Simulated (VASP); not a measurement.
# AgI: band edges, masses and strain

Wanted: where the band edges of AgI lie, how heavy the carriers are and how strain moves the gap. The start is a computed cell from the Materials Project.

Calculated with VASP 6.6.1; LDA; plane waves and PAW (Ag, I), in the first sound run; inputs show where later runs differ.

## Step 1: Starting point

Symmetry: Fm-3m, No. 225, cubic system. The conventional cell has a = 6.169 Å, b = 6.169 Å, c = 6.169 Å, α = 90.00°, β = 90.00°, γ = 90.00°. Nearest to Ag lie 6 I at 3.08 Å. Nearest to I lie 6 Ag at 3.08 Å. Farther neighbours and most contacts between anions are not listed.

## Step 2: Relaxation of the atoms

The cell is kept as given; the atoms are relaxed first, so that no residual force shifts the band edges.

File INCAR:

```
SYSTEM = AgI
PREC = Accurate
ENCUT = 400
EDIFF = 1E-06
NELM = 100
ISMEAR = 0
SIGMA = 0.02
LREAL = .FALSE.
ALGO = Normal
GGA = CA
NBANDS = 15
LASPH = .TRUE.
LORBIT = 11
LWAVE = .FALSE.
LCHARG = .FALSE.
KPAR = 4
IBRION = 2
NSW = 40
ISIF = 2
EDIFFG = -0.005
```

File POSCAR:

```
AgI
1.0
    0.0000000000      3.0845000000      3.0845000000
    3.0845000000      0.0000000000      3.0845000000
    3.0845000000      3.0845000000      0.0000000000
Ag I
1 1
Direct
    0.0000000000      0.0000000000      0.0000000000
    0.5000000000      0.5000000000      0.5000000000
```

File KPOINTS:

```
Automatic mesh
0
Gamma
8 8 8
0 0 0
```

The projector-augmented-wave data sets are Ag and I (LDA family, release 64).

Launch:

```console
$ mpirun -np 4 vasp_std
```

The program printed:

```text
[banner, memory and clock lines left out]
running    4 mpi-ranks, on    1 nodes
 distrk:  each k-point on    1 cores,    4 groups
 distr:  one band on    1 cores,    1 groups

 POSCAR found type information on POSCAR AgI
 POSCAR found :  2 types and       2 ions
 LDA part: xc-table for (Slater(with rela. corr.)+CA(PZ))
 , standard interpolation
 POSCAR, INCAR and KPOINTS ok, starting setup
 FFT: planning ... GRIDC
 FFT: planning ... GRID_SOFT
 FFT: planning ... GRID
 WAVECAR not read
 entering main loop
       N       E                     dE             d eps       ncg     rms          rms(c)
DAV:   1     0.727694762049E+02    0.72769E+02   -0.68228E+03   910   0.822E+02
DAV:   2    -0.359584951453E+01   -0.76365E+02   -0.71414E+02  1038   0.182E+02
DAV:   3    -0.597982820551E+01   -0.23840E+01   -0.23796E+01  1038   0.335E+01
DAV:   4    -0.601274859359E+01   -0.32920E-01   -0.32919E-01  1274   0.382E+00
DAV:   5    -0.601286972728E+01   -0.12113E-03   -0.12113E-03  1143   0.182E-01    0.501E+00
DAV:   6    -0.591758548508E+01    0.95284E-01   -0.26774E-01   954   0.730E+00    0.367E+00
DAV:   7    -0.591413042222E+01    0.34551E-02   -0.31035E-02   954   0.117E+00    0.154E+00
DAV:   8    -0.591269483885E+01    0.14356E-02   -0.19621E-03  1073   0.430E-01    0.273E-01
DAV:   9    -0.591260017639E+01    0.94662E-04   -0.21096E-04  1059   0.188E-01    0.408E-02
DAV:  10    -0.591260261599E+01   -0.24396E-05   -0.14844E-05  1031   0.402E-02    0.163E-02
DAV:  11    -0.591260391405E+01   -0.12981E-05   -0.32257E-06  1101   0.105E-02    0.654E-03
DAV:  12    -0.591260375398E+01    0.16008E-06   -0.35930E-07   575   0.446E-03
   1 F= -.59126038E+01 E0= -.59126038E+01  d E =-.591260E+01
 curvature:   0.00 expect dE= 0.000E+00 dE for cont linesearch  0.000E+00
 trial: gam= 0.00000 g(F)=  0.278E-60 g(S)=  0.000E+00 ort = 0.000E+00 (trialstep = 0.100E+01)
 search vector abs. value=  0.100E-09
 reached required accuracy - stopping structural energy minimisation
```

It took 2.6 s on 4 MPI ranks of Intel Xeon 6975P-C (Granite Rapids), shared host; peak memory 0.55 GiB.

The logs omit lines about the potential files and the build; timing stands in the text.

OUTCAR, selected parts (step 2):

```text
ion  position               nearest neighbor table
   1  0.000  0.000  0.000-   2 3.08   2 3.08   2 3.08   2 3.08   2 3.08   2 3.08
   2  0.500  0.500  0.500-   1 3.08   1 3.08   1 3.08   1 3.08   1 3.08   1 3.08

  LATTYP: Found a face centered cubic cell.
 ALAT       =     6.1690000000

 Subroutine GETGRP returns: Found 48 space group operations
 (whereof 48 operations were pure point group operations)

The static configuration has the point symmetry O_h .

 Found     29 irreducible k-points:

   k-points           NKPTS =     29   k-points in BZ     NKDIM =     29   number of bands    NBANDS=     15

   dimension x,y,z NGX =    28 NGY =   28 NGZ =   28
   dimension x,y,z NGXF=    56 NGYF=   56 NGZF=   56

   ENCUT  =  400.0 eV  29.40 Ry    5.42 a.u.   7.11  7.11  7.11*2*pi/ulx,y,z

   NELECT =      18.0000    total number of electrons

 k-points in reciprocal lattice and weights: Automatic mesh
   0.00000000  0.00000000  0.00000000       0.002
   0.12500000  0.00000000  0.00000000       0.016
   0.25000000  0.00000000  0.00000000       0.016
   0.37500000  0.00000000  0.00000000       0.016
   0.50000000  0.00000000  0.00000000       0.008
   0.12500000  0.12500000  0.00000000       0.012
   0.25000000  0.12500000  0.00000000       0.047
   0.37500000  0.12500000  0.00000000       0.047
   0.50000000  0.12500000  0.00000000       0.047
[...]
-0.37500000  0.50000000  0.12500000       0.023
  -0.25000000  0.50000000  0.25000000       0.012

 average (electrostatic) potential at core
       1 -73.6254       2 -91.9215

 E-fermi :   4.4831

 k-point     1 :       0.0000    0.0000    0.0000
  band No.  band energies     occupation
    ...
      5       1.2004      2.00000
      6       1.2004      2.00000
      7       3.0456      2.00000
      8       3.0456      2.00000
      9       3.0456      2.00000
     10       5.0698      0.00000
     11      12.4442      0.00000
     12      12.4442      0.00000
     13      12.4442      0.00000
     14      13.4723      0.00000
    ...

 k-point     2 :       0.1250    0.0000    0.0000
  band No.  band energies     occupation
    ...
      5       1.2253      2.00000
      6       1.2253      2.00000
      7       2.3240      2.00000
      8       3.2724      2.00000
      9       3.2724      2.00000
     10       5.9631      0.00000
     11      11.3094      0.00000
     12      12.0257      0.00000
     13      12.0257      0.00000
     14      13.1108      0.00000
    ...

 k-point     3 :       0.2500    0.0000    0.0000
  band No.  band energies     occupation
    ...
      5       1.2961      2.00000
      6       1.2961      2.00000
      7       1.7720      2.00000
      8       3.7344      2.00000
      9       3.7344      2.00000
     10       7.1614      0.00000
     11      10.2431      0.00000
     12      10.8383      0.00000
     13      10.8383      0.00000
     14      13.1411      0.00000
    ...

  Total       -1.9518423     -1.9518423     -1.9518423      0.0000000      0.0000000     -0.0000000
  in kB      -53.2808311    -53.2808311    -53.2808311      0.0000000      0.0000000     -0.0000000
  external PRESSURE =     -53.2808311 kB  Pullay stress =       0.0000000 kB

  energy-cutoff  :      400.00
  volume of cell :       58.69
      direct lattice vectors                 reciprocal lattice vectors
     0.000000000  3.084500000  3.084500000    -0.162100827  0.162100827  0.162100827
     3.084500000  0.000000000  3.084500000     0.162100827 -0.162100827  0.162100827
     3.084500000  3.084500000  0.000000000     0.162100827  0.162100827 -0.162100827

 POSITION                                       TOTAL-FORCE (eV/Angst)
 -----------------------------------------------------------------------------------
      0.00000      0.00000      0.00000        -0.000000      0.000000     -0.000000
      3.08450      3.08450      3.08450         0.000000      0.000000      0.000000
 -----------------------------------------------------------------------------------
    total drift:                                0.000000      0.000000      0.000000

  FREE ENERGIE OF THE ION-ELECTRON SYSTEM (eV)
  ---------------------------------------------------
  free  energy   TOTEN  =        -5.9126037540 eV

  energy  without entropy=       -5.9126037540  energy(sigma->0) =       -5.91260375

 reached required accuracy - stopping structural energy minimisation

 total charge
# of ion       s       p       d       tot
------------------------------------------
    1        0.258   0.153   9.300   9.712
    2        1.517   2.711   0.024   4.253
--------------------------------------------------
tot          1.776   2.865   9.324  13.965

[... 3 further parts left out ...]
```

CONTCAR:

```
AgI
   1.00000000000000
     0.0000000000000000    3.0844999999999998    3.0844999999999998
     3.0844999999999998    0.0000000000000000    3.0844999999999998
     3.0844999999999998    3.0844999999999998    0.0000000000000000
  Ag              I
     1     1
Direct
     0.0000000000000000    0.0000000000000000    0.0000000000000000
     0.5000000000000000    0.5000000000000000    0.5000000000000000
```

The gap is read on the k-mesh alone, so it is an upper bound where the band edges lie off the mesh. The run keeps the 48 symmetry operations of its start, so it cannot find a distortion of lower symmetry.

The forces vanish from the start, and no atom moves.

Numbers from this step:

```yaml
scf_cycles: 12
electrons: 18
bands: 15
irreducible_k_points: 29
symmetry_operations: 48
free_energy_toten: -5.913 eV
fermi_energy: 4.483 eV
pressure: -5.328 GPa
metallic: no
valence_top_at_k: 0.5, 0, 0
conduction_bottom_at_k: 0.5, 0.5, 0
least_direct_gap_at_k: 0, 0, 0
gap_on_the_k_mesh: 0.5389 eV
least_direct_gap_on_the_k_mesh: 2.024 eV
```

## Step 3: Bands on a dense mesh

A dense even mesh and a path are solved together, since either alone can miss a band edge.

Changes to INCAR since step 2:

```diff
@@ -10,3 +10,3 @@
 GGA = CA
-NBANDS = 15
+NBANDS = 21
 LASPH = .TRUE.
@@ -16,5 +16,2 @@
 KPAR = 4
-IBRION = 2
-NSW = 40
 ISIF = 2
-EDIFFG = -0.005
```

POSCAR is that of step 2.

File KPOINTS:

```
Automatic mesh
0
Gamma
12 12 12
0 0 0
```

File KPOINTS_OPT:

```
Line mode
24
Line-mode
Reciprocal
  0.00000000   0.00000000   0.00000000 GAMMA
  0.50000000   0.00000000   0.50000000 X

  0.50000000   0.00000000   0.50000000 X
  0.50000000   0.25000000   0.75000000 W

  0.50000000   0.25000000   0.75000000 W
  0.37500000   0.37500000   0.75000000 K

  0.37500000   0.37500000   0.75000000 K
  0.00000000   0.00000000   0.00000000 GAMMA

  0.00000000   0.00000000   0.00000000 GAMMA
  0.50000000   0.50000000   0.50000000 L

  0.50000000   0.50000000   0.50000000 L
  0.62500000   0.25000000   0.62500000 U

  0.62500000   0.25000000   0.62500000 U
  0.50000000   0.25000000   0.75000000 W

  0.50000000   0.25000000   0.75000000 W
  0.50000000   0.50000000   0.50000000 L

  0.50000000   0.50000000   0.50000000 L
  0.37500000   0.37500000   0.75000000 K

  0.62500000   0.25000000   0.62500000 U
  0.50000000   0.00000000   0.50000000 X
```

Launch:

```console
$ mpirun -np 4 vasp_std
```

The program printed:

```text
[... set-up lines as in an earlier step ...]
 entering main loop
       N       E                     dE             d eps       ncg     rms          rms(c)
DAV:   1     0.807491517223E+02    0.80749E+02   -0.65086E+03  3144   0.590E+02
DAV:   2    -0.288383119470E+01   -0.83633E+02   -0.77073E+02  3493   0.152E+02
DAV:   3    -0.597365302120E+01   -0.30898E+01   -0.30732E+01  3647   0.291E+01
DAV:   4    -0.601240383665E+01   -0.38751E-01   -0.38746E-01  3697   0.333E+00
DAV:   5    -0.601308880194E+01   -0.68497E-03   -0.68496E-03  3779   0.383E-01    0.499E+00
DAV:   6    -0.591857444630E+01    0.94514E-01   -0.16087E-01  3399   0.524E+00    0.357E+00
DAV:   7    -0.591446590998E+01    0.41085E-02   -0.19859E-02  3624   0.695E-01    0.159E+00
DAV:   8    -0.591294223058E+01    0.15237E-02   -0.16707E-03  3464   0.283E-01    0.187E-01
DAV:   9    -0.591289292542E+01    0.49305E-04   -0.83258E-05  4204   0.103E-01    0.414E-02
DAV:  10    -0.591289434114E+01   -0.14157E-05   -0.11097E-05  3439   0.268E-02    0.105E-02
DAV:  11    -0.591289465224E+01   -0.31111E-06   -0.15063E-06  3411   0.699E-03
   1 F= -.59128947E+01 E0= -.59128947E+01  d E =-.360475E-19
 Start KPOINTS_OPT (optional k-point list driver)
k-point batch [1-72\240]
       N       E                     dE             ncg
DAV:   1     0.649848711132E+04   -0.25441E+05     3152
DAV:   2     0.718683565237E+03   -0.57798E+04     3445
DAV:   3     0.522248262054E+03   -0.19644E+03     3700
DAV:   4     0.519731110366E+03   -0.25172E+01     3721
DAV:   5     0.519688002181E+03   -0.43108E-01     4020
DAV:   6     0.519686723467E+03   -0.12787E-02     3573
DAV:   7     0.519686682305E+03   -0.41162E-04     3822
DAV:   8     0.519686681142E+03   -0.11630E-05     2434
DAV:   9     0.519686680971E+03   -0.17099E-06     2497
[...]
k-point batch [217-240\240]
       N       E                     dE             ncg
DAV:   1     0.253229265835E+05   -0.10643E+05     1064
DAV:   2     0.234950570647E+05   -0.18279E+04     1136
DAV:   3     0.234325379571E+05   -0.62519E+02     1260
DAV:   4     0.234317238583E+05   -0.81410E+00     1269
DAV:   5     0.234317125818E+05   -0.11277E-01     1331
DAV:   6     0.234317122551E+05   -0.32666E-03     1240
DAV:   7     0.234317122445E+05   -0.10639E-04     1223
DAV:   8     0.234317122441E+05   -0.32504E-06      862
```

Elapsed: 15 s, on 4 MPI ranks; peak memory 0.81 GiB; 59 s of CPU time.

OUTCAR, selected parts (step 3):

```text
The static configuration has the point symmetry O_h .

 Found     72 irreducible k-points:

   k-points           NKPTS =     72   k-points in BZ     NKDIM =     72   number of bands    NBANDS=     21

   NELECT =      18.0000    total number of electrons

 E-fermi :   4.4368

 k-point     1 :       0.0000    0.0000    0.0000
  band No.  band energies     occupation
    ...
      5       1.2006      2.00000
      6       1.2006      2.00000
      7       3.0449      2.00000
      8       3.0449      2.00000
      9       3.0449      2.00000
     10       5.0697      0.00000
     11      12.4440      0.00000
     12      12.4440      0.00000
     13      12.4440      0.00000
     14      13.4723      0.00000
    ...

 k-point     2 :       0.0833    0.0000    0.0000
  band No.  band energies     occupation
    ...
      5       1.2104      2.00000
      6       1.2104      2.00000
      7       2.6439      2.00000
      8       3.1528      2.00000
      9       3.1528      2.00000
     10       5.5417      0.00000
     11      11.7614      0.00000
     12      12.3108      0.00000
     13      12.3108      0.00000
     14      13.1550      0.00000
    ...

  Total       -1.9497106     -1.9497106     -1.9497106      0.0000000      0.0000000      0.0000000
  in kB      -53.2226394    -53.2226394    -53.2226394      0.0000000      0.0000000      0.0000000
  external PRESSURE =     -53.2226394 kB  Pullay stress =       0.0000000 kB

 POSITION                                       TOTAL-FORCE (eV/Angst)
 -----------------------------------------------------------------------------------
      0.00000      0.00000      0.00000        -0.000000      0.000000     -0.000000
      3.08450      3.08450      3.08450         0.000000     -0.000000      0.000000
 -----------------------------------------------------------------------------------
    total drift:                                0.000000      0.000000      0.000000

  FREE ENERGIE OF THE ION-ELECTRON SYSTEM (eV)
  ---------------------------------------------------
  free  energy   TOTEN  =        -5.9128946522 eV

  energy  without entropy=       -5.9128946522  energy(sigma->0) =       -5.91289465

 total charge
# of ion       s       p       d       tot
------------------------------------------
    1        0.258   0.153   9.300   9.712
    2        1.518   2.711   0.024   4.253
--------------------------------------------------
tot          1.776   2.865   9.324  13.965

[... 6 parts as in an earlier step ...]

[... 6 further parts left out ...]
```

This step gave:

| Quantity | Value |
| --- | --- |
| SCF cycles | 11 |
| bands | 21 |
| irreducible k-points | 72 |
| Fermi energy | 4.437 eV |
| pressure | -5.322 GPa |
| least gap on mesh and path | 0.5393 eV |
| least direct gap on mesh and path | 2.025 eV |
| valence top at k | 0.5, 0.5, 0.5 |

Electronic bands along the path, in eV, zero at the valence-band top; v1 is the highest filled band, c1 the lowest empty one:

```tsv
point	v4	v3	v2	v1	c1	c2	c3	c4
Γ	-3.12	-1.27	-1.27	-1.27	0.75	8.13	8.13	8.13
0.52 of the way	-3.10	-1.86	-1.65	-1.65	2.55	5.93	6.19	8.07
X	-2.84	-2.69	-2.33	-2.33	0.54	5.56	9.01	9.63
0.48 of the way	-2.77	-2.74	-2.36	-2.03	1.45	5.87	7.84	8.31
W	-2.78	-2.51	-2.51	-1.93	2.94	5.80	6.89	6.89
0.48 of the way	-2.86	-2.57	-2.40	-1.63	2.48	5.98	6.85	7.49
K	-2.87	-2.58	-2.38	-1.25	1.96	5.94	7.71	7.82
0.48 of the way	-2.96	-2.36	-1.69	-0.09	3.86	4.87	6.00	6.35
Γ	-3.12	-1.27	-1.27	-1.27	0.75	8.13	8.13	8.13
0.48 of the way	-3.03	-2.53	-0.63	-0.63	2.76	5.99	6.62	6.62
L	-2.92	-2.59	0.00	0.00	3.25	5.27	5.27	5.66
0.52 of the way	-2.91	-2.61	-1.24	-0.49	3.20	4.84	6.20	7.26
U	-2.87	-2.58	-2.38	-1.25	1.96	5.94	7.71	7.82
0.48 of the way	-2.86	-2.57	-2.39	-1.59	2.41	5.98	6.91	7.54
W	-2.78	-2.51	-2.51	-1.93	2.94	5.80	6.89	6.89
0.48 of the way	-2.91	-2.61	-1.42	-0.79	3.38	4.63	6.62	7.22
L	-2.92	-2.59	0.00	0.00	3.25	5.27	5.27	5.66
0.52 of the way	-2.91	-2.61	-1.24	-0.49	3.20	4.84	6.20	7.26
K	-2.87	-2.58	-2.38	-1.25	1.96	5.94	7.71	7.82
jump to U	-2.87	-2.58	-2.38	-1.25	1.96	5.94	7.71	7.82
0.52 of the way	-2.85	-2.78	-2.36	-1.96	0.98	5.70	8.65	8.99
X	-2.84	-2.69	-2.33	-2.33	0.54	5.56	9.01	9.63
```

Of the projections kept (Ag, I), the largest for each band there; the rest of the weight can lie on other orbitals:

```tsv
point	v4	v3	v2	v1	c1	c2	c3	c4
Γ	Ag 1.00	I 0.96	I 0.96	I 0.96	Ag 0.64	I 0.63	I 0.63	I 0.63
X	Ag 1.00	Ag 0.97	I 0.92	I 0.92	Ag 0.87	Ag 0.57	I 0.78	Ag 0.59
W	Ag 0.97	Ag 0.75	Ag 0.75	Ag 0.77	Ag 0.57	Ag 0.70	I 0.77	I 0.77
K	Ag 1.00	Ag 0.87	Ag 0.85	I 0.53	Ag 0.71	I 0.64	Ag 0.56	I 0.81
Γ	Ag 1.00	I 0.96	I 0.96	I 0.96	Ag 0.64	I 0.63	I 0.63	I 0.63
L	Ag 1.00	Ag 0.94	I 0.57	I 0.57	Ag 0.51	Ag 0.67	Ag 0.67	Ag 0.61
```

At this level the gap is 0.54 eV. At -5.3 GPa the cell is away from the equilibrium volume of this level: left free, it would shrink.

(Continued in part 2 of 6.)

[Lines on the potential files, build, host, timing and source positions are cut from VASP's logs without a mark.]

[Logs are printed without paths, hosts, clocks, repeated set-up lines and the standing remarks that a program may print on its own settings, such as how far it seeks lower states.]

[Hosts, paths, dates, database ids (printed as entryN), source tags and the programs' standing remarks are cut or masked in the printed files.]

[In band tables of VASP the shares of atoms and orbitals are scaled to a sum of 1 inside the atoms' spheres.]
